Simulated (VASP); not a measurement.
# MnCoGe (P6_3/mmc) in VASP: a series of runs

The runs below take MnCoGe through single point, with PBEsol.

Everything below comes from runs of VASP 6.6.1. Logs are shortened: lines on timing, memory, paths and dates and some standing lists are left out, and cuts for length are marked.

### 1 The cell of the first run

It takes space group P6_3/mmc (No. 194, hexagonal). Conventional cell: a = 4.091 Å, b = 4.091 Å, c = 5.144 Å, α = 90.00°, β = 90.00°, γ = 120.00°. Within 3.1 Å of Ge (site symmetry -6m2) lie 5 Co at 2.36 to 2.57 Å and 6 Mn at 2.69 Å. Co (site symmetry -6m2) has 5 Ge at 2.36 to 2.57 Å and 6 Mn at 2.69 Å within 3.1 Å. Mn (site symmetry -3m) has 2 Mn at 2.57 Å and 6 Ge at 2.69 Å and 6 Co at 2.69 Å within 3.4 Å.

### 2 Single point, PBEsol, collinear spin, ferromagnetic start

Input file INCAR:

```
SYSTEM = MnCoGe
  PREC = Accurate
  ENCUT = 690
  EDIFF = 1E-6
  ISMEAR = -1
  SIGMA = 0.05
  LREAL = .False.
  LASPH = .True.
  NELM = 200
  ALGO = Normal
  ISIF = 2
  LWAVE = .False.
  LCHARG = .True.
  ISPIN = 2
  MAGMOM = 0 0 2.5 2.5 5 5
  LORBIT = 11
  NUPDOWN = 15.0
  LMAXMIX = 4
  GGA = PS
  LELF = .True.
  LVHAR = .True.
  NBANDS = 59
  GGA_COMPAT = .False.
```

Input file KPOINTS:

```
Automatic mesh
0
Gamma
  6 6 5
  0 0 0
```

Input file POSCAR:

```
MnCoGe
1.0
    4.0911399262      0.0000000000      0.0000000000
   -2.0455699631      3.5430311065      0.0000000000
    0.0000000000      0.0000000000      5.1438820000
Ge Co Mn
2 2 2
Direct
    0.3333333333      0.6666666667      0.2500000000
    0.6666666667      0.3333333333      0.7500000000
    0.6666666667      0.3333333333      0.2500000000
    0.3333333333      0.6666666667      0.7500000000
    0.0000000000      0.0000000000      0.5000000000
    0.0000000000      0.0000000000      0.0000000000
```

Potentials or basis: VASP PAW PBE potentials, release 64 (Ge_d, Co_sv, Mn_sv).

The run is started by

```
cat potpaw_PBE.64/Ge_d/POTCAR potpaw_PBE.64/Co_sv/POTCAR potpaw_PBE.64/Mn_sv/POTCAR > POTCAR
mpirun -np 1 vasp_std > vasp.out
```

OUTCAR:

```text
SYSTEM = MnCoGe
   PREC = Accurate
   ENCUT = 690
   EDIFF = 1E-6
   ISMEAR = -1
   LREAL = .False.
   LASPH = .True.
   NELM = 200
   ISIF = 2
   ISPIN = 2
   LORBIT = 11
   NUPDOWN = 15.0
   GGA = PS

 ion  position               nearest neighbor table
   1  0.333  0.667  0.250-   3 2.36   3 2.36   3 2.36   4 2.57   4 2.57   5 2.69   6 2.69   6 2.69
                             5 2.69   6 2.69   5 2.69
   2  0.667  0.333  0.750-   4 2.36   4 2.36   4 2.36   3 2.57   3 2.57   5 2.69   6 2.69   5 2.69
                             6 2.69   5 2.69   6 2.69
   3  0.667  0.333  0.250-   1 2.36   1 2.36   1 2.36   2 2.57   2 2.57
   4  0.333  0.667  0.750-   2 2.36   2 2.36   2 2.36   1 2.57   1 2.57
   5  0.000  0.000  0.500-   6 2.57   6 2.57   1 2.69   2 2.69   1 2.69   2 2.69   2 2.69   1 2.69

   6  0.000  0.000  0.000-   5 2.57   5 2.57   1 2.69   2 2.69   1 2.69   2 2.69   2 2.69   1 2.69

  LATTYP: Found a hexagonal cell.
 ALAT       =     4.0911399262
 C/A-ratio  =     1.2573224316

  Lattice vectors:

 A1 = (   4.0911399262,   0.0000000000,   0.0000000000)
 A2 = (  -2.0455699631,   3.5430311065,   0.0000000000)
 A3 = (   0.0000000000,   0.0000000000,   5.1438820000)

Analysis of symmetry for initial positions (statically):
=====================================================================
 Subroutine PRICEL returns:
 Original cell was already a primitive cell.

 Routine SETGRP: Setting up the symmetry group for a
 hexagonal supercell.

 Subroutine GETGRP returns: Found 24 space group operations
 (whereof 12 operations were pure point group operations)
 out of a pool of 24 trial point group operations.

The static configuration has the point symmetry D_3d.
 The point group associated with its full space group is D_6h.

Analysis of symmetry for dynamics (positions and initial velocities):
=====================================================================
 Subroutine PRICEL returns:
 Original cell was already a primitive cell.

 Routine SETGRP: Setting up the symmetry group for a
 hexagonal supercell.

 Subroutine GETGRP returns: Found 24 space group operations
 (whereof 12 operations were pure point group operations)
 out of a pool of 24 trial point group operations.

The dynamic configuration has the point symmetry D_3d.
 The point group associated with its full space group is D_6h.

Analysis of structural, dynamic, and magnetic symmetry:
=====================================================================
 Subroutine PRICEL returns:
 Original cell was already a primitive cell.

 Routine SETGRP: Setting up the symmetry group for a
 hexagonal supercell.

 Subroutine GETGRP returns: Found 24 space group operations
 (whereof 12 operations were pure point group operations)
 out of a pool of 24 trial point group operations.

The overall configuration has the point symmetry D_3d.
 The point group associated with its full space group is D_6h.

 Subroutine INISYM returns: Found 24 space group operations
 (whereof 12 operations are pure point group operations),
 and found     1 'primitive' translations

----------------------------------------------------------------------------------------

                                     Primitive cell

  volume of cell :      74.5608

  direct lattice vectors                    reciprocal lattice vectors
     4.091139926  0.000000000  0.000000000     0.244430652  0.141122103  0.000000000
    -2.045569963  3.543031106  0.000000000     0.000000000  0.282244206  0.000000000
     0.000000000  0.000000000  5.143882000     0.000000000  0.000000000  0.194405704

  length of vectors
     4.091139926  4.091139926  5.143882000     0.282244206  0.282244206  0.194405704

  position of ions in fractional coordinates (direct lattice)
     0.333333333  0.666666667  0.250000000
     0.666666667  0.333333333  0.750000000
     0.666666667  0.333333333  0.250000000
     0.333333333  0.666666667  0.750000000
     0.000000000  0.000000000  0.500000000
     0.000000000  0.000000000  0.000000000

  ion indices of the primitive-cell ions
   primitive index   ion index
                 1           1
                 2           2
[... 36 lines left out ...]
  0.500000  0.000000  0.000000      3.000000
  0.166667  0.166667  0.000000      6.000000
  0.333333  0.166667  0.000000     12.000000
[... 13 lines left out ...]
  0.333333  0.166667  0.400000     24.000000
  0.333333  0.333333  0.400000      4.000000
   k-points           NKPTS =     21   k-points in BZ     NKDIM =     21   number of bands    NBANDS=     59
   number of dos      NEDOS =    301   number of ions     NIONS =      6
   total plane-waves  NPLWV =  62208
   dimension x,y,z NGX =    36 NGY =   36 NGZ =   48
   dimension x,y,z NGXF=    72 NGYF=   72 NGZF=   96
   ions per type =               2   2   2
   NGX,Y,Z   is equivalent  to a cutoff of  14.63, 14.63, 15.51 a.u.
   NGXF,Y,Z  is equivalent  to a cutoff of  29.26, 29.26, 31.03 a.u.
 SYSTEM =  MnCoGe
   PREC   = accura    normal or accurate (medium, high low for compatibility)
   ISTART =      0    job   : 0-new  1-cont  2-samecut
   ICHARG =      2    charge: 1-file 2-atom 10-const
   ISPIN  =      2    spin polarized calculation?
   LNONCOLLINEAR =      F non collinear calculations
   LSORBIT =      F    spin-orbit coupling
   LASPH  =      T    aspherical Exc in radial PAW
   ENCUT  =  690.0 eV  50.71 Ry    7.12 a.u.   8.76  8.76 11.02*2*pi/ulx,y,z
   NELM   =    200;   NELMIN=  2; NELMDL= -5     # of ELM steps
   EDIFF  = 0.1E-05   stopping-criterion for ELM
   LREAL  =      F    real-space projection
   EDIFFG = 0.1E-04   stopping-criterion for IOM
   NSW    =      0    number of steps for IOM
   IBRION =     -1    ionic relax: 0-MD 1-quasi-New 2-CG
   NFREE  =      0    steps in history (QN), initial steepest desc. (CG)
   ISIF   =      2    stress and relaxation
   ISYM   =      2    0-nonsym 1-usesym 2-fastsym
   POTIM  = 0.5000    time-step for ionic-motion
   TEBEG  =    0.0;   TEEND  =   0.0 temperature during run
   PSTRESS=    0.0 pullay stress
   NELECT =      92.0000    total number of electrons
   NUPDOWN=      15.0000    fix difference up-down
   EMIN   =  10.00;   EMAX   =-10.00  energy-range for DOS
   EFERMI =   0.00;   METHOD = LEGACY
   ISMEAR =    -1;   SIGMA  =   0.05  broadening in eV -4-tet -1-fermi 0-gaus
   EFERMI_NEDOS =   21; number of points for ismear=-14 and -15
   IALGO  =     38    algorithm
   IMIX   =      4    mixing-type and parameters
     AMIX     =   0.40;   BMIX     =  1.00
     AMIX_MAG =   1.60;   BMIX_MAG =  1.00
  volume/ion in A,a.u.               =      12.43        83.86
  Fermi-wavevector in a.u.,A,eV,Ry     =   1.755904  3.318177 41.949449  3.083198
  Thomas-Fermi vector in A             =   2.825558
   LORBIT       =     11    0 simple, 1 ext, 2 COOP (PROOUT), +10 PAW based schemes
   GGA     = PS    functional components
   LHFCALC =     F    Hartree Fock is set to
   AEXX    =    0.0000 exact exchange contribution
   IVDW    =     0    specifies the selected vdW correction
   LEPSILON=     F    determine dielectric tensor
   LRPA    =     F    only Hartree local field effects (RPA)
 spin polarized calculation
  energy-cutoff  :      690.00
  volume of cell :       74.56
 maximum number of plane-waves:      3089
 NGX is ok and might be reduce to    36
   NGX = 17   NGY = 17   NGZ = 23

 number of electron      92.0000069 magnetization      15.0000011

 Free energy of the ion-electron system (eV)
  ---------------------------------------------------
  ext. energy  EPLUGINS =         0.00000000
  ---------------------------------------------------
  free energy    TOTEN  =       -38.84829443 eV

  energy without entropy =      -38.79406370  energy(sigma->0) =      -38.82117906

 E-fermi :  10.2995     XC(G=0): -13.3872

 val. band max:       14.1406178963   @ k =   0.0000   0.0000   0.4000
 cond. band min:      10.3104553733   @ k =   0.1667   0.1667   0.0000
 fundamental gap:     -3.8301625231
 Fermi energy:        14.1832625211

 spin component 1

 k-point     1 :       0.0000    0.0000    0.0000
  band No.  band energies     occupation
      1     -85.5391      1.00000
      2     -85.5388      1.00000
      3     -69.3294      1.00000
      4     -69.2958      1.00000
      5     -49.2425      1.00000
      6     -49.2384      1.00000
[... 1270 lines left out ...]
     57      18.6831      0.00000
     58      18.9114      0.00000
 Fermi energy:        10.2995267830

 spin component 2

 k-point     1 :       0.0000    0.0000    0.0000
  band No.  band energies     occupation
      1     -82.8912      1.00000
      2     -82.8908      1.00000
      3     -65.0112      1.00000
      4     -64.9746      1.00000
      5     -46.4518      1.00000
      6     -46.4470      1.00000
[... 1270 lines left out ...]
     57      20.2309      0.00000
     58      20.3505      0.00000
 [bands above 58 left out]

------------------------ aborting loop because EDIFF is reached ----------------------------------------

  FORCE on cell =-STRESS in cart. coord.  units (eV):
  Direction    XX          YY          ZZ          XY          YZ          ZX
  --------------------------------------------------------------------------------------
  -------------------------------------------------------------------------------------
  Total       16.5885382     16.5885382     14.2572724      0.0000000      0.0000000      0.0000000
  in kB      356.4580314    356.4580314    306.3632957      0.0000000      0.0000000      0.0000000
  external PRESSURE =     339.7597862 kB  Pullay stress =       0.0000000 kB

 VOLUME and BASIS-vectors are now :
 -----------------------------------------------------------------------------
  energy-cutoff  :      690.00
  volume of cell :       74.56
      direct lattice vectors                 reciprocal lattice vectors
     4.091139926  0.000000000  0.000000000     0.244430652  0.141122103  0.000000000
    -2.045569963  3.543031106  0.000000000     0.000000000  0.282244206  0.000000000
     0.000000000  0.000000000  5.143882000     0.000000000  0.000000000  0.194405704

 POSITION                                       TOTAL-FORCE (eV/Angst)
 -----------------------------------------------------------------------------------
     -0.00000      2.36202      1.28597        -0.000000     -0.000000      0.000000
      2.04557      1.18101      3.85791         0.000000      0.000000      0.000000
      2.04557      1.18101      1.28597         0.000000      0.000000      0.000000
     -0.00000      2.36202      3.85791         0.000000     -0.000000      0.000000
      0.00000      0.00000      2.57194         0.000000      0.000000      0.000000
      0.00000      0.00000      0.00000         0.000000      0.000000      0.000000
 -----------------------------------------------------------------------------------
    total drift:                                0.000000     -0.000000      0.000000

  FREE ENERGIE OF THE ION-ELECTRON SYSTEM (eV)
  ---------------------------------------------------
  free  energy   TOTEN  =       -38.8482944303 eV

  energy  without entropy=      -38.7940636955  energy(sigma->0) =      -38.82117906

 total charge

# of ion       s       p       d       tot
------------------------------------------
    1        1.158   1.399  10.103  12.660
    2        1.158   1.399  10.103  12.660
    3        2.243   6.134   6.668  15.045
    4        2.243   6.134   6.668  15.045
    5        2.188   6.059   4.676  12.923
    6        2.188   6.059   4.676  12.923
--------------------------------------------------
tot         11.179  27.183  42.894  81.256

 magnetization (x)

# of ion       s       p       d       tot
------------------------------------------
    1        0.118   0.252   0.048   0.417
    2        0.118   0.252   0.048   0.417
    3        0.038   0.054   2.170   2.261
    4        0.038   0.054   2.170   2.261
    5        0.039   0.042   3.788   3.869
    6        0.039   0.042   3.788   3.869
--------------------------------------------------
tot          0.387   0.696  12.011  13.094
```

Wall time 5.8 min (1 thread of Intel Xeon Platinum 8259CL at 2.50GHz (Skylake/Cascade Lake), shared host); peak memory 0.41 GiB.

Results:

```yaml
Free_energy: -38.8483 eV
Pressure: 34.0 GPa
Net_moment: 15.00 μB per cell
Site_moments: Ge +0.42; Co +2.26; Mn +3.87 μB
Valence_electrons_inside_the_program's_atomic_spheres: Ge 12.66; Co 15.04; Mn 12.92
```

Stress tensor (GPa, compression positive):
```
35.65  0.00  0.00
 0.00 35.65  0.00
 0.00  0.00 30.64
```

Caveat: the stress differs along the axes, from 31 to 36 GPa; the PAW data sets were made with another functional, which shifts forces and pressure a little; the total moment is fixed, so each spin has its own Fermi level and the state may be an excited one.

(Part 1 of 3 ends here.)
